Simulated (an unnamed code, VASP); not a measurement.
**Cross-check of BaTiO3 between VASP and the unnamed code**

Wanted: the spread between two codes on one cell, functional and k mesh. The structure shown is the end of the unnamed-code relaxation below.

Method: plane waves, with VASP 6.6.1 beside it; PBEsol, in the unnamed code.

### Step 1. The structure

It takes space group Pm-3m (No. 221, cubic). Conventional cell: a = 3.848 Å, b = 3.848 Å, c = 3.848 Å, α = 90.00°, β = 90.00°, γ = 90.00°. Nearest to O lie 2 Ti at 1.92 Å and 4 Ba at 2.72 Å. Ti has 6 O at 1.92 Å nearest. Nearest to Ba lie 12 O at 2.72 Å. Farther neighbours and most contacts between anions are not listed.

### Step 2. The unnamed code: relaxation, PBEsol

The unnamed code runs on its PAW soft_1 files.

This run makes the geometry at which the two programs are then compared.

input.yaml

```yaml
crystal:
  lattice:
    - [3.8477727849, 0.0, 0.0]
    - [0.0, 3.8477727849, 0.0]
    - [0.0, 0.0, 3.8477652588]
  atoms:
    - { symbol: O, position: [0.5, 0.5, 0.008585446] }
    - { symbol: O, position: [0.5, 0.0, 0.5085917679] }
    - { symbol: O, position: [0.0, 0.5, 0.5085917679] }
    - { symbol: Ti, position: [0.5, 0.5, 0.5086229126] }
    - { symbol: Ba, position: [0.0, 0.0, 0.0086081056] }
kpoints:
  mp_grid: { grid: [8, 8, 8] }
hamiltonian:
  xc: pbesol
  pseudopotentials: { kind: paw, paw: { folder: soft_1 }, xc_functional: pbe }
scf:
  occupations: { method: fixed }
output:
  forces: true
  stress: true
  eigenvalues: true
relax:
  adjacent_minimum: "off"
  f_tol: 0.001
  max_steps: 60
  cell: { stress_tol: 0.01, fix: [volume] }
```

On the command line:

```bash
$ dft run input.yaml --threads 4 --pin off --max-ram 16384MiB --backend cpu --events-out ev --progress --plain --runs-dir out
```

Numbers of over 12 decimals in the logs are rounded to 6 here.

Output:

```text
Engine: dft, aarch64-unknown-linux-gnu
Pseudopotentials: kind: paw
Pseudopotential: O, paw, valence charge 6, recommended cutoff 420 eV (normal), soft_1/O.paw
Pseudopotential: Ti, paw, valence charge 12, recommended cutoff 420 eV (normal), soft_1/Ti.paw
Pseudopotential: Ba, paw, valence charge 10, recommended cutoff 420 eV (normal), soft_1/Ba.paw
Functional definition: PBEsol
  exchange = pbesol_x
  correlation = pbesol_c
Crystal: 5 atoms, lattice volume = 56.968 Å³
Basis set: ecut = 420 eV, 1141 PW (Γ), exchange–correlation on 54×54×54 points (8 copies of the dense FFT grid, shifted against one another)
Bands: 25, of which v1, the nominal top of the filled ones, is band 20 counted from 1 (19 counted from 0)
Symmetry: 8 space group operations
Space group: P4mm (ITA 99), of the structure as read, at distance tolerance 3.8e-5 Å
k-points: 75 of 512 (time reversal used)
Non-local potential: O, projectors of the file, l = 0: 2, l = 1: 2, l = 2: 1
Non-local potential: Ti, projectors of the file, l = 0: 3, l = 1: 2, l = 2: 3, l = 3: 1
Non-local potential: Ba, projectors of the file, l = 0: 3, l = 1: 2, l = 2: 2, l = 3: 2
PAW form: soft (Blöchl's): semilocal exchange-correlation on the pseudo side does not see the compensation charge
PAW frozen core: O, regenerated for the run's functional, and the local potential with it (the file was generated under x = pbe(κ = 0.804, μ = 0.219515), c = pbe(β = 0.066725))
PAW frozen core: Ti, regenerated for the run's functional, and the local potential with it (the file was generated under x = pbe(κ = 0.804, μ = 0.219515), c = pbe(β = 0.066725))
PAW frozen core: Ba, regenerated for the run's functional, and the local potential with it (the file was generated under x = pbe(κ = 0.804, μ = 0.219515), c = pbe(β = 0.066725))
PAW one-centre angular grid: O, 110 points (default); XC on 64 Gauss nodes
PAW one-centre angular grid: Ti, 590 points (default); XC on 64 Gauss nodes
PAW one-centre angular grid: Ba, 194 points (default); XC on 64 Gauss nodes
Initial density: superposition of atomic densities (chi_scale 0.1, normalization cell, long waves kept (reshape's long-wave potential 0.00 eV rms))
Initial wavefunctions: pseudopotential atomic-orbital guess
Functional: x = pbesol(κ = 0.804, μ = 0.123457), c = pbesol(β = 0.046)
SCF iter   1: F=—  HF=-10027.589725 eV  |F-HF|=—  |Δ(HF+E_count)|=         —  Δρ=5.23e-2  dr2=1.70e0  ethr=3.10e-3  ⟨swp⟩=4.6  Hψ=7207  notcnv=0  defer=161
preconditioner: auto → Resta (q_TF=auto, 2.572 Å⁻¹)  ε∞=5.3  [insulator: Δε(μ)=2.448 eV  Ē_g=13.392 eV  n_scr=18 (ndim 8)  ℏωp=27.8 eV  f_vac=0.000  ε∞_Penn≈5.3]
SCF iter   2: F=—  HF=-10027.331330 eV  |F-HF|=—  |Δ(HF+E_count)|=   2.58e-1  Δρ=2.49e-2  dr2=3.71e-1  ethr=3.10e-3  ⟨swp⟩=2.8  Hψ=3797  notcnv=0  defer=89
SCF iter   3: F=—  HF=-10027.291234 eV  |F-HF|=—  |Δ(HF+E_count)|=   4.01e-2  Δρ=8.55e-3  dr2=4.61e-2  ethr=9.29e-4  ⟨swp⟩=2.0  Hψ=3219  notcnv=0  defer=157
SCF iter   4: F=—  HF=-10027.291655 eV  |F-HF|=—  |Δ(HF+E_count)|=   4.21e-4  Δρ=7.73e-3  dr2=3.10e-2  ethr=1.15e-4  ⟨swp⟩=2.1  Hψ=3221  notcnv=0  defer=182
SCF iter   5: F=—  HF=-10027.286549 eV  |F-HF|=—  |Δ(HF+E_count)|=   5.11e-3  Δρ=1.12e-3  dr2=3.82e-4  ethr=7.75e-5  ⟨swp⟩=2.1  Hψ=2796  notcnv=0  defer=186
SCF iter   6: F=—  HF=-10027.286835 eV  |F-HF|=—  |Δ(HF+E_count)|=   2.86e-4  Δρ=1.82e-4  dr2=1.59e-5  ethr=9.55e-7  ⟨swp⟩=2.0  Hψ=2910  notcnv=0  defer=214
SCF iter   7: F=—  HF=-10027.286657 eV  |F-HF|=—  |Δ(HF+E_count)|=   1.78e-4  Δρ=6.62e-5  dr2=2.21e-6  ethr=3.99e-8  ⟨swp⟩=2.0  Hψ=3130  notcnv=0  defer=76
SCF iter   8: F=—  HF=-10027.286656 eV  |F-HF|=—  |Δ(HF+E_count)|=   6.13e-8  Δρ=4.09e-5  dr2=7.49e-7  ethr=5.52e-9  ⟨swp⟩=2.0  Hψ=2842  notcnv=0  defer=76
SCF iter   9: F=-10027.286656 eV  HF=-10027.286656 eV  |F-HF|=2.43e-9  |Δ(HF+E_count)|=   1.40e-7  Δρ=5.21e-6  dr2=1.30e-8  ethr=2.50e-10  ⟨swp⟩=8.9  Hψ=10610  notcnv=0
SCF 1 converged in 9 iterations: F = -10027.286656 eV  dr2 = 1.30e-8
  greatest PAW one-centre occupation: 0.998 electrons in one spin orbital (limit 2), on the Ti atom at site 3 (counted from 0), in its partial waves of l = 0
relax step   1: F+E_penalty+E_count = -10027.28665635 eV  Δ(F+E_penalty+E_count) = +0.000e0 eV  max|allowed force component| = 5.556e-4 eV/Å  Δτ_max = 0.0000 Å  P = +20.895 GPa  Ω = 56.968 Å³  fix = [volume]  reactions: volume +20.895 GPa  (9 SCF iters, dr2 threshold 1.00e-7 eV, accepted)
Initial density: handed on by an earlier stage of this run
Initial wavefunctions: pseudopotential atomic-orbital guess (no wavefunctions were taken with the density)
iter 1 solved again at ethr=1.42e-8 eV; its pass at ethr=3.10e-3 eV (dr2=5.68e-6 eV) is discarded
SCF iter   1: F=—  HF=-10027.286838 eV  |F-HF|=—  |Δ(HF+E_count)|=         —  Δρ=1.28e-5  dr2=4.09e-8  ethr=1.42e-8  ⟨swp⟩=3.7  Hψ=12310  notcnv=0  defer=214
preconditioner: auto → Resta (q_TF=auto, 2.572 Å⁻¹)  ε∞=5.8  [insulator: Δε(μ)=1.946 eV  Ē_g=12.663 eV  n_scr=18 (ndim 8)  ℏωp=27.8 eV  f_vac=0.000  ε∞_Penn≈5.8]
SCF iter   2: F=—  HF=-10027.286656 eV  |F-HF|=—  |Δ(HF+E_count)|=   1.82e-4  Δρ=1.06e-5  dr2=4.81e-8  ethr=1.02e-10  ⟨swp⟩=3.0  Hψ=3653  notcnv=0  defer=127
SCF iter   3: F=—  HF=-10027.286656 eV  |F-HF|=—  |Δ(HF+E_count)|=   4.57e-9  Δρ=5.74e-6  dr2=9.17e-9  ethr=1.02e-10  ⟨swp⟩=2.0  Hψ=2019  notcnv=0  defer=127
SCF iter   4: F=—  HF=-10027.286656 eV  |F-HF|=—  |Δ(HF+E_count)|=   2.03e-9  Δρ=2.87e-6  dr2=3.83e-9  ethr=2.29e-11  ⟨swp⟩=1.2  Hψ=1815  notcnv=0  defer=127
SCF iter   5: F=—  HF=-10027.286656 eV  |F-HF|=—  |Δ(HF+E_count)|=  1.46e-10  Δρ=1.56e-6  dr2=9.47e-10  ethr=9.59e-12  ⟨swp⟩=2.1  Hψ=2775  notcnv=0  defer=127
SCF iter   6: F=—  HF=-10027.286656 eV  |F-HF|=—  |Δ(HF+E_count)|=  1.18e-10  Δρ=8.32e-7  dr2=2.00e-10  ethr=2.37e-12  ⟨swp⟩=2.0  Hψ=2473  notcnv=0  defer=127
SCF iter   7: F=—  HF=-10027.286656 eV  |F-HF|=—  |Δ(HF+E_count)|=  5.46e-12  Δρ=3.94e-7  dr2=3.79e-11  ethr=1.00e-12  ⟨swp⟩=1.0  Hψ=1803  notcnv=0  defer=127
SCF iter   8: F=—  HF=-10027.286656 eV  |F-HF|=—  |Δ(HF+E_count)|=    0.00e0  Δρ=2.11e-7  dr2=1.08e-11  ethr=1.00e-12  ⟨swp⟩=1.0  Hψ=1800  notcnv=0  defer=127
SCF iter   9: F=—  HF=-10027.286656 eV  |F-HF|=—  |Δ(HF+E_count)|=  1.82e-12  Δρ=9.76e-8  dr2=2.12e-12  ethr=1.00e-12  ⟨swp⟩=1.0  Hψ=1800  notcnv=0  defer=127
SCF iter  10: F=-10027.286656 eV  HF=-10027.286656 eV  |F-HF|=1.82e-12  |Δ(HF+E_count)|=  3.64e-12  Δρ=6.62e-9  dr2=2.46e-14  ethr=1.00e-12  ⟨swp⟩=10.3  Hψ=9942  notcnv=0
SCF 2 converged in 10 iterations: F = -10027.286656 eV  dr2 = 2.46e-14
relax step   2: F+E_penalty+E_count = -10027.28665635 eV  Δ(F+E_penalty+E_count) = -2.721e-9 eV  max|allowed force component| = 5.501e-4 eV/Å  Δτ_max = 0.0000 Å  P = +20.895 GPa  Ω = 56.968 Å³  fix = [volume]  reactions: volume +20.895 GPa  stress off target by 4.09e-4 GPa on what of the cell is left free  SCF on the basis re-selected at this cell (its energy is not comparable with the rows above)  (10 SCF iters)
basis re-selected at this cell: Δ(F+E_penalty+E_count) = -2.721e-9 eV, ΔP = +0.000 GPa vs the last step (what re-selecting the basis moved, of the pressure what is left beyond the Pulay correction that the steps carried, after the strain that the cell walked since its last selection, with what the two solves' SCF thresholds leave and, on support functions, any second-order correction that the steps lacked; it is no m [...]
SCF converged after 10 iterations
Free energy (F): -10027.286656 eV
Harris-Foulkes:  -10027.286656 eV  (|F-HF|=1.82e-12)
Internal energy: -10027.286656 eV  (E = F + TS)
E sigma→0 (E₀):  -10027.286656 eV
Fermi energy:    11.945488 eV
--- Per-component energies (eV) ---
  E_band       = -72.817635
  E_kinetic    = 957.728513
  E_local      = -2026.993418  (includes V_loc(G=0)·N_el)
  E_nonlocal   = 313.038804
  E_hartree    = 791.350301
  E_xc         = -531.063345
  E_vxc        = -554.947665  (∫ρ·V_xc dr)
  E_paw        = -6597.440535  (= ΣΔE_a)
  E_vpaw       = -344.346766  (= ΣTr[D̂ρ^β])
  E_aug_tail   = 0.002292  (compensation charges beyond the density's cutoff)
  E_ewald      = -2934.305955
  E_core_change = 0.396686  (= ΣΔE_core)
  E_smearing   = -0.000000  (= −TS)
  E_closure    = 0.000000  (closes the sum)
  Σ components = -10027.286656   (vs F -10027.286656, Δ=0.00e0)
--- Forces (eV/Å), atoms counted from 1 ---
  atom   1  O      0.00000000     0.00000000     0.00055017
  atom   2  O     -0.00000000     0.00000000    -0.00008814
  atom   3  O      0.00000000     0.00000000    -0.00008814
  atom   4  Ti     0.00000000     0.00000000    -0.00029330
  atom   5  Ba     0.00000000     0.00000000    -0.00008006
  max |Σ_I F_I| component: 5.21e-7 eV/Å
--- Stress (GPa, compression-positive) ---
       20.895025       0.000000      -0.000000
        0.000000      20.895025       0.000000
       -0.000000       0.000000      20.895638
  P = ⅓ Tr σ = 20.8952 GPa (208.952 kbar)
--- Band table (eV; the first three rows and the last of 75) ---
  k-point 0: bands = [... 16 lower, 10.5473, 11.9455, 11.9455, 11.9455, 13.8915, 13.8915, 13.8915, 16.7282, ... 1 higher]
  k-point 1: bands = [... 16 lower, 10.3847, 11.4987, 11.8067, 11.8067, 13.9161, 14.2819, 14.2819, 16.7633, ... 1 higher]
  k-point 2: bands = [... 16 lower, 10.0925, 10.6931, 11.5464, 11.5464, 13.9772, 15.0745, 15.0745, 16.7860, ... 1 higher]
  k-point 74: bands = [... 16 lower, 9.6864, 11.8835, 11.8835, 11.8835, 16.9062, 16.9062, 16.9062, 19.2290, ... 1 higher]
--- Relaxed structure (1 steps of the walk, 1 accepted, 1 SCFs on fresh bases) ---
  F+E_penalty+E_count = -10027.28665635 eV   max|allowed force component| = 5.501e-4 eV/Å   (the final SCF, on the basis selected at the relaxed cell)
  cell:  # Å, volume = 56.9675 Å³
    - [3.8477727849, 0.0, 0.0]
    - [0.0, 3.8477727849, 0.0]
    - [0.0, 0.0, 3.8477652588]
  atoms:
    - { symbol: O, position: [0.5, 0.5, 0.008585446] }
    - { symbol: O, position: [0.5, 0.0, 0.5085917679] }
    - { symbol: O, position: [0.0, 0.5, 0.5085917679] }
    - { symbol: Ti, position: [0.5, 0.5, 0.5086229126] }
    - { symbol: Ba, position: [0.0, 0.0, 0.0086081056] }
```

Elapsed: 8.4 s, on 4 threads of Arm Neoverse V1, shared host; peak memory 0.47 GiB.

### Step 3. VASP: single point, PBEsol

The same cell, functional and mesh now go to VASP, with its own data sets.

Lines of VASP's logs that name or quote its potential files are left out.

INCAR

```
SYSTEM = BaTiO3
PREC = Accurate
ENCUT = 600
EDIFF = 1E-06
NELM = 120
ISMEAR = 0
SIGMA = 0.01
LREAL = .FALSE.
ALGO = Normal
GGA = PS
NBANDS = 26
LASPH = .TRUE.
LORBIT = 11
LWAVE = .FALSE.
LCHARG = .FALSE.
ISIF = 2
GGA_COMPAT = .FALSE.
EFERMI = MIDGAP
KPAR = 2
```

POSCAR

```
BaTiO3
1.0
    3.8477727849      0.0000000000      0.0000000000
    0.0000000000      3.8477727849      0.0000000000
    0.0000000000      0.0000000000      3.8477652588
O Ti Ba
3 1 1
Direct
    0.5000000000      0.5000000000      0.0085854460
    0.5000000000      0.0000000000      0.5085917679
    0.0000000000      0.5000000000      0.5085917679
    0.5000000000      0.5000000000      0.5086229126
    0.0000000000      0.0000000000      0.0086081056
```

KPOINTS

```
Automatic mesh
0
Gamma
8 8 8
0 0 0
```

PAW data sets: O, Ti_sv and Ba_sv (PBE family, release 64).

On the command line:

```bash
$ mpirun -np 2 vasp_std
```

Output:

```text
[banner, memory and clock lines left out]
running    2 mpi-ranks, on    1 nodes
 distrk:  each k-point on    1 cores,    2 groups
 distr:  one band on    1 cores,    1 groups

 POSCAR found type information on POSCAR O TiBa
 POSCAR found :  3 types and       5 ions
|                                                                             |
|               ----> ADVICE to this user running VASP <----                  |
|                                                                             |
|     You enforced a specific xc type in the INCAR file but a different       |
|     [... a line on the potential file left out ...]
|     I HOPE YOU KNOW WHAT YOU ARE DOING!                                     |
|                                                                             |

 LDA part: xc-table for (Slater+PW92), standard interpolation
 POSCAR, INCAR and KPOINTS ok, starting setup
 FFT: planning ... GRIDC
 FFT: planning ... GRID_SOFT
 FFT: planning ... GRID
 WAVECAR not read
 entering main loop
       N       E                     dE             d eps       ncg     rms          rms(c)
DAV:   1     0.484411730938E+03    0.48441E+03   -0.23180E+04  3900   0.189E+03
DAV:   2     0.763728644919E+00   -0.48365E+03   -0.46713E+03  4524   0.495E+02
DAV:   3    -0.489656231226E+02   -0.49729E+02   -0.49007E+02  5442   0.151E+02
DAV:   4    -0.513910742305E+02   -0.24255E+01   -0.24218E+01  5790   0.291E+01
DAV:   5    -0.514510680639E+02   -0.59994E-01   -0.59972E-01  5310   0.390E+00    0.262E+01
DAV:   6    -0.415548368001E+02    0.98962E+01   -0.55544E+01  5504   0.756E+01    0.107E+01
DAV:   7    -0.416283707323E+02   -0.73534E-01   -0.73181E+00  5030   0.201E+01    0.766E+00
DAV:   8    -0.415944908622E+02    0.33880E-01   -0.12488E+00  4798   0.112E+01    0.207E+00
DAV:   9    -0.415658638341E+02    0.28627E-01   -0.25679E-01  5252   0.477E+00    0.854E-01
DAV:  10    -0.415701911879E+02   -0.43274E-02   -0.13004E-01  4452   0.229E+00    0.948E-01
DAV:  11    -0.415594519744E+02    0.10739E-01   -0.63223E-02  5804   0.204E+00    0.161E-01
DAV:  12    -0.415592327446E+02    0.21923E-03   -0.26883E-03  4534   0.516E-01    0.357E-02
DAV:  13    -0.415592441015E+02   -0.11357E-04   -0.11219E-04  5356   0.753E-02    0.350E-02
DAV:  14    -0.415592468034E+02   -0.27020E-05   -0.76350E-05  5434   0.844E-02    0.834E-03
DAV:  15    -0.415592469313E+02   -0.12783E-06   -0.63646E-06  4590   0.211E-02
   1 F= -.41559247E+02 E0= -.41559247E+02  d E =0.000000E+00
```

Parts of OUTCAR (step 3):

```text
ion  position               nearest neighbor table
   1  0.500  0.500  0.009-   4 1.92   4 1.92   5 2.72   5 2.72   5 2.72   5 2.72
   2  0.500  0.000  0.509-   4 1.92   4 1.92   5 2.72   5 2.72   5 2.72   5 2.72
   3  0.000  0.500  0.509-   4 1.92   4 1.92   5 2.72   5 2.72   5 2.72   5 2.72
   4  0.500  0.500  0.509-   1 1.92   2 1.92   3 1.92   2 1.92   3 1.92   1 1.92   5 3.33   5 3.33
                             5 3.33   5 3.33   5 3.33   5 3.33   5 3.33   5 3.33
   5  0.000  0.000  0.009-   2 2.72   3 2.72   3 2.72   2 2.72   1 2.72   1 2.72   1 2.72   1 2.72
                             2 2.72   3 2.72   2 2.72   3 2.72   4 3.33   4 3.33   4 3.33   4 3.33

  LATTYP: Found a simple cubic cell.
 ALAT       =     3.8477727849

 Subroutine GETGRP returns: Found  8 space group operations
 (whereof  8 operations were pure point group operations)

The static configuration has the point symmetry C_4v.

 Found     75 irreducible k-points:

   k-points           NKPTS =     75   k-points in BZ     NKDIM =     75   number of bands    NBANDS=     26

   dimension x,y,z NGX =    32 NGY =   32 NGZ =   32
   dimension x,y,z NGXF=    64 NGYF=   64 NGZF=   64

   ENCUT  =  600.0 eV  44.10 Ry    6.64 a.u.   7.68  7.68  7.68*2*pi/ulx,y,z

   NELECT =      40.0000    total number of electrons

 k-points in reciprocal lattice and weights: Automatic mesh
   0.00000000  0.00000000  0.00000000       0.002
   0.12500000  0.00000000  0.00000000       0.008
   0.00000000  0.00000000  0.12500000       0.004
   0.25000000  0.00000000  0.00000000       0.008
   0.00000000  0.00000000  0.25000000       0.004
   0.37500000  0.00000000  0.00000000       0.008
   0.00000000  0.00000000  0.37500000       0.004
   0.50000000  0.00000000  0.00000000       0.004
   0.00000000  0.00000000  0.50000000       0.002
[...]
0.37500000  0.50000000  0.50000000       0.008
   0.50000000  0.50000000  0.50000000       0.002

 average (electrostatic) potential at core
       1 -68.7398       2 -68.7396       3 -68.7396       4 -75.2413       5 -31.2844

 E-fermi :   5.6125

 k-point     1 :       0.0000    0.0000    0.0000
  band No.  band energies     occupation
    ...
     16       3.3401      2.00000
     17       3.3402      2.00000
     18       4.6524      2.00000
     19       4.6524      2.00000
     20       4.6524      2.00000
     21       6.5688      0.00000
     22       6.5688      0.00000
     23       6.5688      0.00000
     24       9.3857      0.00000
     25       9.3857      0.00000
    ...

 k-point     2 :       0.1250    0.0000    0.0000
  band No.  band energies     occupation
    ...
     16       3.1317      2.00000
     17       3.1552      2.00000
     18       4.2032      2.00000
     19       4.5136      2.00000
     20       4.5136      2.00000
     21       6.6004      0.00000
     22       6.9701      0.00000
     23       6.9701      0.00000
     24       9.4372      0.00000
     25       9.8449      0.00000
    ...

 k-point     3 :       0.0000    0.0000    0.1250
  band No.  band energies     occupation
    ...
     16       3.1317      2.00000
     17       3.1553      2.00000
     18       4.2032      2.00000
     19       4.5136      2.00000
     20       4.5136      2.00000
     21       6.6004      0.00000
     22       6.9701      0.00000
     23       6.9701      0.00000
     24       9.4372      0.00000
     25       9.8443      0.00000
    ...

  Total        8.3340715      8.3340715      8.3354178      0.0000000      0.0000000     -0.0000000
  in kB      234.3907127    234.3907127    234.4285765      0.0000000      0.0000000     -0.0000000
  external PRESSURE =     234.4033340 kB  Pullay stress =       0.0000000 kB

  energy-cutoff  :      600.00
  volume of cell :       56.97
      direct lattice vectors                 reciprocal lattice vectors
     3.847772785  0.000000000  0.000000000     0.259890606  0.000000000  0.000000000
     0.000000000  3.847772785  0.000000000     0.000000000  0.259890606  0.000000000
     0.000000000  0.000000000  3.847765259     0.000000000  0.000000000  0.259891114

 POSITION                                       TOTAL-FORCE (eV/Angst)
 -----------------------------------------------------------------------------------
      1.92389      1.92389      0.03303        -0.000000      0.000000      0.000550
      1.92389      0.00000      1.95694         0.000000     -0.000000     -0.000103
      0.00000      1.92389      1.95694         0.000000     -0.000000     -0.000103
      1.92389      1.92389      1.95706        -0.000000      0.000000     -0.000211
      0.00000      0.00000      0.03312        -0.000000     -0.000000     -0.000132
 -----------------------------------------------------------------------------------
    total drift:                                0.000000     -0.000000     -0.000026

  FREE ENERGIE OF THE ION-ELECTRON SYSTEM (eV)
  ---------------------------------------------------
  free  energy   TOTEN  =       -41.5592469313 eV

  energy  without entropy=      -41.5592469313  energy(sigma->0) =      -41.55924693

 total charge
# of ion       s       p       d       tot
------------------------------------------
    1        1.562   3.510   0.000   5.072
    2        1.562   3.510   0.000   5.072
    3        1.562   3.510   0.000   5.072
    4        2.249   6.363   1.854  10.466
    5        2.014   5.658   0.432   8.104
--------------------------------------------------
tot          8.948  22.551   2.286  33.786

[... 3 further parts left out ...]
```

Harder data sets than Ba_sv exist (the GW ones), and pressures, volumes and forces can shift noticeably with them.

### Step 4. Differences

Known differences besides the potentials themselves: fixed occupations in the unnamed code, narrow Gaussian smearing in VASP; the cutoff is 420 eV in the unnamed code and 600 eV in VASP; the unnamed code makes its cores anew for this functional, VASP keeps those of its PBE data sets; the unnamed code's pressure holds a Pulay correction, VASP's none. Total energies have different zeros and are not compared.

The two programs side by side:

| quantity | unnamed code | VASP | difference |
| --- | --- | --- | --- |
| pressure (GPa) | 20.90 | 23.44 | -2.55 |
| gap on the k mesh (eV) | 1.946 | 1.913 | +0.033 |

A gap on the mesh is an upper bound, since the band edges may lie between its points.

### Step 5. Outcome

```yaml
difference_in_pressure_single_point_pbesol: -2.5 GPa
```

The difference in pressure is -2.5 GPa (single point, PBEsol), beyond the 1 GPa picked in this series as the mark of a large difference. What causes the difference of the single point, PBEsol pair stays open here. Such differences can come from data sets, numerical settings and the points named under the comparisons, not from the functional's error against experiment.

[Lines on the potential files, build, host, timing and source positions are cut from VASP's logs without a mark.]

[Logs are printed without paths, hosts, clocks, repeated set-up lines and the standing remarks that a program may print on its own settings, such as how far it seeks lower states.]

[Hosts, paths, dates, database ids (printed as entryN), source tags and the programs' standing remarks are cut or masked in the printed files.]

[VASP runs that did not converge can be left out without a line of their own.]
